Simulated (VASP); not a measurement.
# Ta2O5 (C2) in VASP: further runs

Runs on Ta2O5. Level: PBEsol. Tasks: single point.

All numbers are computed with VASP 6.6.1; they aren't measurements. Logs are shortened: lines on timing, memory, paths and dates and some standing lists are left out, and cuts for length are marked.

## 1. The cell of the first run

The structure is monoclinic, space group C2 (No. 5). Conventional cell: a = 5.924 Å, b = 5.076 Å, c = 5.749 Å, α = 90.00°, β = 117.45°, γ = 90.00°. Within 2.5 Å of Ta (site symmetry 1) lie 7 O at 1.90 to 2.31 Å. O (site symmetry 1) has 3 Ta at 1.93 to 2.28 Å and 5 O at 2.26 to 2.49 Å within 2.6 Å. O (site symmetry 1) has 2 Ta at 1.90 to 1.98 Å and 3 O at 2.37 to 2.49 Å within 2.5 Å. Within 2.8 Å of O (site symmetry 2) lie 4 Ta at 2.15 to 2.31 Å and 6 O at 2.30 to 2.56 Å.

## 2. Single point, PBEsol

The input, INCAR:

```
SYSTEM = Ta2O5
ALGO = Normal ; EDIFF = 1E-7
ENCUT = 520 ; GGA = PS
ISIF = 2 ; ISMEAR = 0
LASPH = .True. ; LCHARG = .False.
LREAL = .False. ; LWAVE = .False.
NBANDS = 35 ; NELM = 80
PREC = Accurate ; SIGMA = 0.02
```

The input, KPOINTS:

```
k-points
0
Gamma
  8 8 6
  0 0 0
```

The input, POSCAR:

```
Ta2O5
1.0
    2.9621467559     -2.5380406594      0.0166874682
    2.9621467559      2.5380406594      0.0166874682
   -2.6788125954      0.0000000000      5.0872750641
Ta O
2 5
Direct
    0.2312115468      0.1509661098      0.2922341406
    0.8490338902      0.7687884532      0.7077658594
    0.6331897694      0.2241584648      0.6514832749
    0.2412721201      0.1119475761      0.9563142977
    0.2723977143      0.7276022857      0.5000000000
    0.8880524239      0.7587278799      0.0436857023
    0.7758415352      0.3668102306      0.3485167251
```

Potentials or basis: VASP PAW PBE potentials, release 64 (Ta_pv, O).

Command:

```bash
$ cat potpaw_PBE.64/Ta_pv/POTCAR potpaw_PBE.64/O/POTCAR > POTCAR
$ mpirun -np 1 vasp_std > vasp.out
```

OUTCAR:

```text
SYSTEM = Ta2O5
   EDIFF = 1E-7
   ENCUT = 520
   GGA = PS
   ISIF = 2
   ISMEAR = 0
   LASPH = .True.
   LREAL = .False.
   NELM = 80
   PREC = Accurate

 ion  position               nearest neighbor table
   1  0.231  0.151  0.292-   4 1.90   7 1.93   6 1.98   3 2.06   5 2.15   7 2.28   5 2.31   2 3.07
                             2 3.32   2 3.33   2 3.33
   2  0.849  0.769  0.708-   6 1.90   3 1.93   4 1.98   7 2.06   5 2.15   3 2.28   5 2.31   1 3.07
                             1 3.32   1 3.33   1 3.33
   3  0.633  0.224  0.651-   2 1.93   1 2.06   2 2.28
   4  0.241  0.112  0.956-   1 1.90   2 1.98
   5  0.272  0.728  0.500-   2 2.15   1 2.15   2 2.31   1 2.31
   6  0.888  0.759  0.044-   2 1.90   1 1.98
   7  0.776  0.367  0.349-   1 1.93   2 2.06   1 2.28

  LATTYP: Found a base centered monoclinic cell.
 ALAT       =     5.9243875211
 B/A-ratio  =     0.8568111557
 C/A-ratio  =     0.9704749920
 COS(beta)  =    -0.4609313626

  Lattice vectors:

 A1 = (   2.9621467559,  -2.5380406594,   0.0166874682)
 A2 = (   2.9621467559,   2.5380406594,   0.0166874682)
 A3 = (  -2.6788125954,   0.0000000000,   5.0872750641)

Analysis of symmetry for initial positions (statically):
=====================================================================
 Subroutine PRICEL returns:
 Original cell was already a primitive cell.

 Routine SETGRP: Setting up the symmetry group for a
 base centered monoclinic supercell.

 Subroutine GETGRP returns: Found  2 space group operations
 (whereof  2 operations were pure point group operations)
 out of a pool of  4 trial point group operations.

The static configuration has the point symmetry C_2 .

Analysis of symmetry for dynamics (positions and initial velocities):
=====================================================================
 Subroutine PRICEL returns:
 Original cell was already a primitive cell.

 Routine SETGRP: Setting up the symmetry group for a
 base centered monoclinic supercell.

 Subroutine GETGRP returns: Found  2 space group operations
 (whereof  2 operations were pure point group operations)
 out of a pool of  4 trial point group operations.

The dynamic configuration has the point symmetry C_2 .

 Subroutine INISYM returns: Found  2 space group operations
 (whereof  2 operations are pure point group operations),
 and found     1 'primitive' translations

----------------------------------------------------------------------------------------

                                     Primitive cell

  volume of cell :      76.7197

  direct lattice vectors                    reciprocal lattice vectors
     2.962146756 -2.538040659  0.016687468     0.168297248 -0.197002360  0.088620486
     2.962146756  2.538040659  0.016687468     0.168297248  0.197002360  0.088620486
    -2.678812595  0.000000000  5.087275064    -0.001104110  0.000000000  0.195987495

  length of vectors
     3.900800208  3.900800208  5.749469932     0.273838427  0.273838427  0.195990605

  position of ions in fractional coordinates (direct lattice)
     0.231211547  0.150966110  0.292234141
     0.849033890  0.768788453  0.707765859
     0.633189769  0.224158465  0.651483275
     0.241272120  0.111947576  0.956314298
     0.272397714  0.727602286  0.500000000
     0.888052424  0.758727880  0.043685702
     0.775841535  0.366810231  0.348516725

  ion indices of the primitive-cell ions
   primitive index   ion index
                 1           1
                 2           2
                 3           3
                 4           4
                 5           5
                 6           6
                 7           7

----------------------------------------------------------------------------------------

 KPOINTS: k-points

Automatic generation of k-mesh.
 Grid dimensions read from file:
 generate k-points for:    8    8    6

 Generating k-lattice:

  Cartesian coordinates                     Fractional coordinates (reciprocal lattice)
     0.021037156 -0.024625295  0.011077561     0.125000000  0.000000000 -0.000000000
     0.021037156  0.024625295  0.011077561     0.000000000  0.125000000 -0.000000000
    -0.000184018  0.000000000  0.032664583     0.000000000  0.000000000  0.166666667

  Length of vectors
     0.034229803  0.034229803  0.032665101

  Shift w.r.t. Gamma in fractional coordinates (k-lattice)
     0.000000000  0.000000000  0.000000000

 Subroutine IBZKPT returns following result:
 ===========================================

 Found    114 irreducible k-points:

 Following reciprocal coordinates:
            Coordinates               Weight
  0.000000  0.000000  0.000000      1.000000
  0.125000  0.000000  0.000000      4.000000
  0.250000  0.000000  0.000000      4.000000
  0.375000  0.000000  0.000000      4.000000
  0.500000  0.000000  0.000000      2.000000
  0.125000  0.125000  0.000000      2.000000
[... 16 lines left out ...]
  0.125000  0.000000  0.166667      4.000000
  0.250000  0.000000  0.166667      4.000000
 [... further k-points ...]
   k-points           NKPTS =    114   k-points in BZ     NKDIM =    114   number of bands    NBANDS=     35
   number of dos      NEDOS =    301   number of ions     NIONS =      7
   total plane-waves  NPLWV =  43200
   dimension x,y,z NGX =    30 NGY =   30 NGZ =   48
   dimension x,y,z NGXF=    60 NGYF=   60 NGZF=   96
   ions per type =               2   5
   NGX,Y,Z   is equivalent  to a cutoff of  12.79, 12.79, 13.88 a.u.
   NGXF,Y,Z  is equivalent  to a cutoff of  25.57, 25.57, 27.76 a.u.
 SYSTEM =  Ta2O5
   PREC   = accura    normal or accurate (medium, high low for compatibility)
   ISTART =      0    job   : 0-new  1-cont  2-samecut
   ICHARG =      2    charge: 1-file 2-atom 10-const
   ISPIN  =      1    spin polarized calculation?
   LNONCOLLINEAR =      F non collinear calculations
   LSORBIT =      F    spin-orbit coupling
   LASPH  =      T    aspherical Exc in radial PAW
   ENCUT  =  520.0 eV  38.22 Ry    6.18 a.u.   7.25  7.25 10.69*2*pi/ulx,y,z
   NELM   =     80;   NELMIN=  2; NELMDL= -5     # of ELM steps
   EDIFF  = 0.1E-06   stopping-criterion for ELM
   LREAL  =      F    real-space projection
   EDIFFG = 0.1E-05   stopping-criterion for IOM
   NSW    =      0    number of steps for IOM
   IBRION =     -1    ionic relax: 0-MD 1-quasi-New 2-CG
   NFREE  =      0    steps in history (QN), initial steepest desc. (CG)
   ISIF   =      2    stress and relaxation
   ISYM   =      2    0-nonsym 1-usesym 2-fastsym
   POTIM  = 0.5000    time-step for ionic-motion
   TEBEG  =    0.0;   TEEND  =   0.0 temperature during run
   PSTRESS=    0.0 pullay stress
   NELECT =      52.0000    total number of electrons
   NUPDOWN=      -1.0000    fix difference up-down
   EMIN   =  10.00;   EMAX   =-10.00  energy-range for DOS
   EFERMI =   0.00;   METHOD = LEGACY
   ISMEAR =     0;   SIGMA  =   0.02  broadening in eV -4-tet -1-fermi 0-gaus
   EFERMI_NEDOS =   21; number of points for ismear=-14 and -15
   IALGO  =     38    algorithm
   IMIX   =      4    mixing-type and parameters
     AMIX     =   0.40;   BMIX     =  1.00
     AMIX_MAG =   1.60;   BMIX_MAG =  1.00
  volume/ion in A,a.u.               =      10.96        73.96
  Fermi-wavevector in a.u.,A,eV,Ry     =   1.438049  2.717519 28.136643  2.067985
  Thomas-Fermi vector in A             =   2.557059
   LORBIT       =      0    0 simple, 1 ext, 2 COOP (PROOUT), +10 PAW based schemes
   GGA     = PS    functional components
   LHFCALC =     F    Hartree Fock is set to
   AEXX    =    0.0000 exact exchange contribution
   IVDW    =     0    specifies the selected vdW correction
   LEPSILON=     F    determine dielectric tensor
   LRPA    =     F    only Hartree local field effects (RPA)
 non-spin polarized calculation
 Gauss-broadening in eV      SIGMA  =   0.02
  energy-cutoff  :      520.00
  volume of cell :       76.72
 maximum number of plane-waves:      2084
 NGX is ok and might be reduce to    30
   NGX = 15   NGY = 15   NGZ = 21

 number of electron      52.0000008 magnetization

 Free energy of the ion-electron system (eV)
  ---------------------------------------------------
  ext. energy  EPLUGINS =         0.00000000
  ---------------------------------------------------
  free energy    TOTEN  =       -68.60915245 eV

  energy without entropy =      -68.60915245  energy(sigma->0) =      -68.60915245

 E-fermi :   3.4035     XC(G=0): -11.7902

 val. band max:        3.2970020061   @ k =   0.0000   0.0000   0.0000
 cond. band min:       5.6593409056   @ k =   0.5000   0.0000   0.0000
 fundamental gap:      2.3623388995
 Fermi energy:         3.4035241046

 k-point     1 :       0.0000    0.0000    0.0000
  band No.  band energies     occupation
      1     -31.6299      2.00000
      2     -31.4563      2.00000
      3     -31.3175      2.00000
      4     -31.2716      2.00000
      5     -31.2300      2.00000
      6     -31.0663      2.00000
[... 27 lines left out ...]
     34       9.7014      0.00000
     35      10.9079      0.00000

 k-point     2 :       0.1250    0.0000    0.0000
  band No.  band energies     occupation
      1     -31.6202      2.00000
      2     -31.4590      2.00000
      3     -31.3235      2.00000
      4     -31.2790      2.00000
      5     -31.2284      2.00000
      6     -31.0787      2.00000
[... 27 lines left out ...]
     34       9.7947      0.00000
     35      10.7174      0.00000

 k-point     3 :       0.2500    0.0000    0.0000
  band No.  band energies     occupation
      1     -31.5964      2.00000
      2     -31.4637      2.00000
      3     -31.3389      2.00000
      4     -31.2986      2.00000
      5     -31.2221      2.00000
      6     -31.1105      2.00000
[... 27 lines left out ...]
     34       9.9663      0.00000
     35      10.6063      0.00000
[... 723 lines left out ...]
 k-point    23 :       0.1250    0.0000    0.1667
  band No.  band energies     occupation
      1     -31.5698      2.00000
      2     -31.4638      2.00000
      3     -31.3241      2.00000
      4     -31.2934      2.00000
      5     -31.2064      2.00000
      6     -31.1367      2.00000
[... 27 lines left out ...]
     34       9.8971      0.00000
     35      10.5844      0.00000

 k-point    24 :       0.2500    0.0000    0.1667
  band No.  band energies     occupation
      1     -31.5500      2.00000
      2     -31.4567      2.00000
      3     -31.3458      2.00000
      4     -31.3114      2.00000
      5     -31.1996      2.00000
      6     -31.1715      2.00000
[... 27 lines left out ...]
     34       9.9807      0.00000
     35      10.6262      0.00000

 [... further k-points ...]

------------------------ aborting loop because EDIFF is reached ----------------------------------------

  FORCE on cell =-STRESS in cart. coord.  units (eV):
  Direction    XX          YY          ZZ          XY          YZ          ZX
  --------------------------------------------------------------------------------------
  -------------------------------------------------------------------------------------
  Total        0.5311840      0.4106843      0.9709767      0.0000000      0.0000000      0.0315241
  in kB       11.0929949      8.5765366     20.2774166      0.0000000      0.0000000      0.6583338
  external PRESSURE =      13.3156494 kB  Pullay stress =       0.0000000 kB

 VOLUME and BASIS-vectors are now :
 -----------------------------------------------------------------------------
  energy-cutoff  :      520.00
  volume of cell :       76.72
      direct lattice vectors                 reciprocal lattice vectors
     2.962146756 -2.538040659  0.016687468     0.168297248 -0.197002360  0.088620486
     2.962146756  2.538040659  0.016687468     0.168297248  0.197002360  0.088620486
    -2.678812595  0.000000000  5.087275064    -0.001104110  0.000000000  0.195987495

 POSITION                                       TOTAL-FORCE (eV/Angst)
 -----------------------------------------------------------------------------------
      0.34923     -0.20367      1.49305         0.016668     -0.077032      0.127577
      2.89626     -0.20367      3.62760        -0.016668     -0.077032     -0.127577
      0.79439     -1.03814      3.32858         0.054921      0.073273      0.027228
     -1.51550     -0.32823      4.87093         0.154725     -0.010984     -0.095209
      1.62274      1.15533      2.56033         0.000000      0.029488     -0.000000
      4.76098     -0.32823      0.24972        -0.154725     -0.010984      0.095209
      2.45109     -1.03814      1.79207        -0.054921      0.073273     -0.027228
 -----------------------------------------------------------------------------------
    total drift:                                0.000000     -0.000925      0.000000

  FREE ENERGIE OF THE ION-ELECTRON SYSTEM (eV)
  ---------------------------------------------------
  free  energy   TOTEN  =       -68.6091524461 eV

  energy  without entropy=      -68.6091524461  energy(sigma->0) =      -68.60915245
```

It took 3.5 min on 1 thread of Intel Xeon Platinum 8559C (Emerald Rapids), shared host; peak memory 0.36 GiB.

What came out:

```
Free energy            : -68.6092 eV
Pressure               : 1.3 GPa
Largest force          : 0.182 eV/Å
Band gap on the k mesh : 2.36 eV, indirect (least direct gap 2.85 eV)
```

Forces on the atoms (eV/Å):
```
Ta   0.017 -0.077  0.128
Ta  -0.017 -0.077 -0.128
O    0.055  0.073  0.027
O    0.155 -0.011 -0.095
O    0.000  0.029  0.000
O   -0.155 -0.011  0.095
O   -0.055  0.073 -0.027
```

Stress tensor (GPa, compression positive):
```
1.11 0.00 0.07
0.00 0.86 0.00
0.07 0.00 2.03
```

Caveat: the PAW data sets were made with another functional, which shifts forces and pressure a little; spin-orbit coupling is left out, which moves the levels of the heavy elements.

## 3. Single point, PBEsol

The input, INCAR:

```
ALGO = Normal
EDIFF = 1E-7
ENCUT = 520
GGA = PS
ISIF = 2
ISMEAR = 0
LASPH = True
LCHARG = True
LELF = True
LREAL = False
LVHAR = True
LWAVE = False
NBANDS = 35
NELM = 60
PREC = Accurate
SIGMA = 0.05
```

The input, KPOINTS:

```
k-points
0
Gamma
  8 8 6
```

POSCAR is that of step 2.

Potentials or basis: VASP PAW PBE potentials, release 64 (Ta_pv, O).

Command:

```bash
$ cat potpaw_PBE.64/Ta_pv/POTCAR potpaw_PBE.64/O/POTCAR > POTCAR
$ mpirun -np 1 vasp_std > vasp.out
```

Run time: 4.1 min. Hardware: 1 thread of Intel Xeon Platinum 8559C (Emerald Rapids), shared host; peak memory 0.36 GiB.

The run converged. Its results:

* Free energy: -68.6092 eV
* Pressure: 1.3 GPa
* Largest force: 0.182 eV/Å
* Band gap on the k mesh: 2.36 eV, indirect (least direct gap 2.85 eV)

Forces on the atoms (eV/Å):
```
Ta   0.017 -0.077  0.128
Ta  -0.017 -0.077 -0.128
O    0.055  0.073  0.027
O    0.155 -0.011 -0.095
O    0.000  0.029  0.000
O   -0.155 -0.011  0.095
O   -0.055  0.073 -0.027
```

Stress tensor (GPa, compression positive):
```
1.11 0.00 0.07
0.00 0.86 0.00
0.07 0.00 2.03
```

Levels at points of the mesh, in eV from the valence-band top:
```csv
k point,band 23,band 24,band 25,band 26,band 27,band 28,band 29,band 30
"(0.00, 0.00, 0.00)",-1.81,-1.48,-1.02,0.00,3.46,3.84,4.09,4.46
"(0.50, 0.00, 0.00)",-1.59,-0.92,-0.76,-0.58,2.36,3.81,4.20,4.64
"(0.50, 0.50, 0.00)",-1.40,-1.04,-0.25,-0.13,2.81,3.01,3.99,4.77
"(0.00, 0.00, 0.50)",-1.90,-1.16,-0.83,-0.70,4.00,4.05,4.13,4.81
"(0.50, 0.00, 0.50)",-1.62,-1.24,-1.07,-0.50,3.30,3.71,4.21,4.79
"(0.50, 0.50, 0.50)",-1.78,-0.88,-0.58,-0.04,2.81,3.34,3.60,4.44
```

Caveat: the PAW data sets were made with another functional, which shifts forces and pressure a little; spin-orbit coupling is left out, which moves the levels of the heavy elements. A k mesh can miss the band edges.
